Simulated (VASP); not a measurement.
# BaRhO3 (Pm-3m) in VASP: notebook

BaRhO3 is run at these levels: PBEsol; tasks: single point.

All numbers are computed with VASP 6.6.1; they aren't measurements. Logs are shortened: lines on timing, memory, paths and dates and some standing lists are left out, and cuts for length are marked.

### 1 The cell of the first run

The structure is cubic, space group Pm-3m (No. 221). The conventional cell has a = 4.039 Å, b = 4.039 Å, c = 4.039 Å, α = 90.00°, β = 90.00°, γ = 90.00°. Ba (site symmetry m-3m) has 12 O at 2.86 Å and 8 Rh at 3.50 Å within 3.8 Å. Within 2.7 Å of Rh (site symmetry m-3m) lie 6 O at 2.02 Å. Within 2.7 Å of O (site symmetry 4/mmm) lie 2 Rh at 2.02 Å.

### 2 Single point, PBEsol

Input file INCAR:

```
SYSTEM = BaRhO3
PREC     = Accurate       ! precision mode
ENCUT    = 1340           ! plane-wave cutoff, eV
EDIFF    = 1E-6           ! SCF threshold, eV
ISMEAR   = -1             ! smearing method
SIGMA    = 0.1            ! smearing width, eV
LREAL    = .FALSE.        ! projectors in reciprocal space
LASPH    = .TRUE.         ! aspherical terms in the spheres
NELM     = 120            ! most SCF steps
ALGO     = Normal         ! electronic algorithm
ISIF     = 2              ! what is computed and relaxed
LWAVE    = .FALSE.        ! write WAVECAR
LCHARG   = .FALSE.        ! write CHGCAR
GGA      = PS             ! functional
NBANDS   = 30             ! bands
GGA_COMPAT= .FALSE.
```

Input file KPOINTS:

```
regular mesh
0
G
  6 6 6
  0 0 0
```

Input file POSCAR:

```
BaRhO3
1.0
    4.0391177435      0.0000000000      0.0000000000
    0.0000000000      4.0391177435      0.0000000000
    0.0000000000      0.0000000000      4.0391177435
Ba Rh O
1 1 3
Direct
    0.0000000000      0.0000000000      0.0000000000
    0.5000000000      0.5000000000      0.5000000000
    0.5000000000      0.0000000000      0.5000000000
    0.0000000000      0.5000000000      0.5000000000
    0.5000000000      0.5000000000      0.0000000000
```

Potentials or basis: VASP PAW PBE potentials, release 64 (Ba_sv, Rh_sv_GW, O_h).

Command:

```console
$ cat potpaw_PBE.64/Ba_sv/POTCAR potpaw_PBE.64/Rh_sv_GW/POTCAR potpaw_PBE.64/O_h/POTCAR > POTCAR
$ mpirun -np 1 vasp_std > vasp.out
```

OUTCAR:

```text
SYSTEM = BaRhO3
   PREC = Accurate
   ENCUT = 1340
   EDIFF = 1E-6
   ISMEAR = -1
   LREAL = .FALSE.
   LASPH = .TRUE.
   NELM = 120
   ISIF = 2
   GGA = PS

 ion  position               nearest neighbor table
   1  0.000  0.000  0.000-   3 2.86   4 2.86   5 2.86   3 2.86   4 2.86   4 2.86   5 2.86   4 2.86
                             3 2.86   5 2.86   3 2.86   5 2.86   2 3.50   2 3.50   2 3.50   2 3.50
   2  0.500  0.500  0.500-   3 2.02   4 2.02   5 2.02   5 2.02   3 2.02   4 2.02   1 3.50   1 3.50
                             1 3.50   1 3.50   1 3.50   1 3.50   1 3.50   1 3.50
   3  0.500  0.000  0.500-   2 2.02   2 2.02   1 2.86   1 2.86   1 2.86   1 2.86
   4  0.000  0.500  0.500-   2 2.02   2 2.02   1 2.86   1 2.86   1 2.86   1 2.86
   5  0.500  0.500  0.000-   2 2.02   2 2.02   1 2.86   1 2.86   1 2.86   1 2.86

  LATTYP: Found a simple cubic cell.
 ALAT       =     4.0391177435

  Lattice vectors:

 A1 = (   4.0391177435,   0.0000000000,   0.0000000000)
 A2 = (   0.0000000000,   4.0391177435,   0.0000000000)
 A3 = (   0.0000000000,   0.0000000000,   4.0391177435)

Analysis of symmetry for initial positions (statically):
=====================================================================
 Subroutine PRICEL returns:
 Original cell was already a primitive cell.

 Routine SETGRP: Setting up the symmetry group for a
 simple cubic supercell.

 Subroutine GETGRP returns: Found 48 space group operations
 (whereof 48 operations were pure point group operations)
 out of a pool of 48 trial point group operations.

The static configuration has the point symmetry O_h .

Analysis of symmetry for dynamics (positions and initial velocities):
=====================================================================
 Subroutine PRICEL returns:
 Original cell was already a primitive cell.

 Routine SETGRP: Setting up the symmetry group for a
 simple cubic supercell.

 Subroutine GETGRP returns: Found 48 space group operations
 (whereof 48 operations were pure point group operations)
 out of a pool of 48 trial point group operations.

The dynamic configuration has the point symmetry O_h .

 Subroutine INISYM returns: Found 48 space group operations
 (whereof 48 operations are pure point group operations),
 and found     1 'primitive' translations

----------------------------------------------------------------------------------------

                                     Primitive cell

[... 90 lines left out ...]
   NELM   =    120;   NELMIN=  2; NELMDL= -5     # of ELM steps
   EDIFF  = 0.1E-05   stopping-criterion for ELM
   LREAL  =      F    real-space projection
   EDIFFG = 0.1E-04   stopping-criterion for IOM
   NSW    =      0    number of steps for IOM
   IBRION =     -1    ionic relax: 0-MD 1-quasi-New 2-CG
   NFREE  =      0    steps in history (QN), initial steepest desc. (CG)
   ISIF   =      2    stress and relaxation
   ISYM   =      2    0-nonsym 1-usesym 2-fastsym
   POTIM  = 0.5000    time-step for ionic-motion
   TEBEG  =    0.0;   TEEND  =   0.0 temperature during run
   PSTRESS=    0.0 pullay stress
   NELECT =      45.0000    total number of electrons
   NUPDOWN=      -1.0000    fix difference up-down
   EMIN   =  10.00;   EMAX   =-10.00  energy-range for DOS
   EFERMI =   0.00;   METHOD = LEGACY
   ISMEAR =    -1;   SIGMA  =   0.10  broadening in eV -4-tet -1-fermi 0-gaus
   EFERMI_NEDOS =   21; number of points for ismear=-14 and -15
   IALGO  =     38    algorithm
   IMIX   =      4    mixing-type and parameters
     AMIX     =   0.40;   BMIX     =  1.00
     AMIX_MAG =   1.60;   BMIX_MAG =  1.00
  volume/ion in A,a.u.               =      13.18        88.94
  Fermi-wavevector in a.u.,A,eV,Ry     =   1.441648  2.724319 28.277644  2.078348
  Thomas-Fermi vector in A             =   2.560256
   LORBIT       =      0    0 simple, 1 ext, 2 COOP (PROOUT), +10 PAW based schemes
   GGA     = PS    functional components
   LHFCALC =     F    Hartree Fock is set to
   AEXX    =    0.0000 exact exchange contribution
   IVDW    =     0    specifies the selected vdW correction
   LEPSILON=     F    determine dielectric tensor
   LRPA    =     F    only Hartree local field effects (RPA)
 non-spin polarized calculation
  energy-cutoff  :     1340.00
  volume of cell :       65.90
 maximum number of plane-waves:      7400
   NGX = 25   NGY = 25   NGZ = 25

 number of electron      44.9999997 magnetization

 Free energy of the ion-electron system (eV)
  ---------------------------------------------------
  ext. energy  EPLUGINS =         0.00000000
  ---------------------------------------------------
  free energy    TOTEN  =       -33.17849415 eV

  energy without entropy =      -32.99940229  energy(sigma->0) =      -33.08894822

 E-fermi :   4.8619     XC(G=0): -11.6994

 val. band max:        4.8407262364   @ k =   0.5000   0.3333   0.1667
 cond. band min:       4.8868305394   @ k =   0.5000   0.1667   0.0000
 fundamental gap:      0.0461043030
 Fermi energy:         4.8619387977

 k-point     1 :       0.0000    0.0000    0.0000
  band No.  band energies     occupation
      1     -74.7453      2.00000
      2     -42.6166      2.00000
      3     -42.6166      2.00000
      4     -42.6166      2.00000
      5     -20.8933      2.00000
      6     -13.3401      2.00000
[... 649 lines left out ...]
     29      14.0543      0.00000
     30      14.0543      0.00000

------------------------ aborting loop because EDIFF is reached ----------------------------------------

  FORCE on cell =-STRESS in cart. coord.  units (eV):
  Direction    XX          YY          ZZ          XY          YZ          ZX
  --------------------------------------------------------------------------------------
  -------------------------------------------------------------------------------------
  Total       -1.8222617     -1.8222617     -1.8222617     -0.0000000     -0.0000000      0.0000000
  in kB      -44.3059243    -44.3059243    -44.3059243     -0.0000000     -0.0000000      0.0000000
  external PRESSURE =     -44.3059243 kB  Pullay stress =       0.0000000 kB

 VOLUME and BASIS-vectors are now :
 -----------------------------------------------------------------------------
  energy-cutoff  :     1340.00
  volume of cell :       65.90
      direct lattice vectors                 reciprocal lattice vectors
     4.039117744  0.000000000  0.000000000     0.247578819  0.000000000  0.000000000
     0.000000000  4.039117744  0.000000000     0.000000000  0.247578819  0.000000000
     0.000000000  0.000000000  4.039117744     0.000000000  0.000000000  0.247578819

 POSITION                                       TOTAL-FORCE (eV/Angst)
 -----------------------------------------------------------------------------------
      0.00000      0.00000      0.00000         0.000000      0.000000      0.000000
      2.01956      2.01956      2.01956         0.000000      0.000000      0.000000
      2.01956      0.00000      2.01956         0.000000      0.000000      0.000000
      0.00000      2.01956      2.01956         0.000000      0.000000      0.000000
      2.01956      2.01956      0.00000         0.000000      0.000000      0.000000
 -----------------------------------------------------------------------------------
    total drift:                                0.000000     -0.000000     -0.000000

  FREE ENERGIE OF THE ION-ELECTRON SYSTEM (eV)
  ---------------------------------------------------
  free  energy   TOTEN  =       -33.1784941484 eV

  energy  without entropy=      -32.9994022937  energy(sigma->0) =      -33.08894822
```

OSZICAR:

```text
N       E                     dE             d eps       ncg     rms          rms(c)
DAV:   1     0.968096901189E+03    0.96810E+03   -0.40559E+04  1200   0.318E+03
DAV:   2     0.121804512066E+03   -0.84629E+03   -0.81125E+03  1232   0.845E+02
DAV:   3    -0.354700203586E+02   -0.15727E+03   -0.14918E+03  1968   0.283E+02
DAV:   4    -0.458216949065E+02   -0.10352E+02   -0.10088E+02  1594   0.764E+01
DAV:   5    -0.464590138715E+02   -0.63732E+00   -0.63042E+00  1918   0.187E+01    0.473E+01
DAV:   6    -0.373325856785E+02    0.91264E+01   -0.10609E+02  1970   0.905E+01    0.460E+01
DAV:   7    -0.335524938845E+02    0.37801E+01   -0.27271E+01  1890   0.685E+01    0.285E+01
DAV:   8    -0.339216858584E+02   -0.36919E+00   -0.70779E+00  2040   0.293E+01    0.719E+00
DAV:   9    -0.331713900547E+02    0.75030E+00   -0.20420E+00  1752   0.216E+01    0.128E+00
DAV:  10    -0.331815006922E+02   -0.10111E-01   -0.15093E-01  1906   0.258E+00    0.144E+00
DAV:  11    -0.331789455341E+02    0.25552E-02   -0.75683E-03  1902   0.117E+00    0.396E-01
DAV:  12    -0.331785006351E+02    0.44490E-03   -0.18351E-03  2054   0.571E-01    0.159E-01
DAV:  13    -0.331785038843E+02   -0.32493E-05   -0.12956E-04  1790   0.127E-01    0.451E-02
DAV:  14    -0.331784959431E+02    0.79413E-05   -0.12214E-05  1788   0.431E-02    0.269E-02
DAV:  15    -0.331784942970E+02    0.16460E-05   -0.11893E-05  1736   0.442E-02    0.820E-03
DAV:  16    -0.331784941484E+02    0.14866E-06   -0.12416E-06   824   0.162E-02
   1 F= -.33178494E+02 E0= -.33088948E+02  d E =-.179092E+00
```

stdout:

```text
POSCAR found type information on POSCAR BaRhO
 POSCAR found :  3 types and       5 ions
 scaLAPACK will be used
 -----------------------------------------------------------------------------
|                                                                             |
|                                                                             |
|     You enforced a specific xc type in the INCAR file but a different       |
|     I HOPE YOU KNOW WHAT YOU ARE DOING!                                     |
|                                                                             |
 -----------------------------------------------------------------------------

 LDA part: xc-table for (Slater+PW92), standard interpolation
 POSCAR, INCAR and KPOINTS ok, starting setup
 FFT: planning ... GRIDC
 FFT: planning ... GRID_SOFT
 FFT: planning ... GRID
 WAVECAR not read
 entering main loop
```

Wall time 89 s (1 thread of AMD EPYC 9R45 (Zen 5), shared host); peak memory 0.43 GiB.

What came out:

| Quantity | Value |
| --- | --- |
| Free energy | -33.1785 eV |
| Pressure | -4.4 GPa |
| Band gap on the k mesh | zero (an odd number of electrons rules out a gap without spin polarisation) |

Caveat: the cell stands under tension; the PAW data sets were made with another functional, which shifts forces and pressure a little; spin-orbit coupling is left out, which moves the levels of the heavy elements; an odd number of electrons without spin polarisation forces a metal; a magnetic or distorted state may lie lower.

(Continued in part 2 of 2.)

The gap in the log of VASP goes by the Fermi energy; the results here count the filled bands.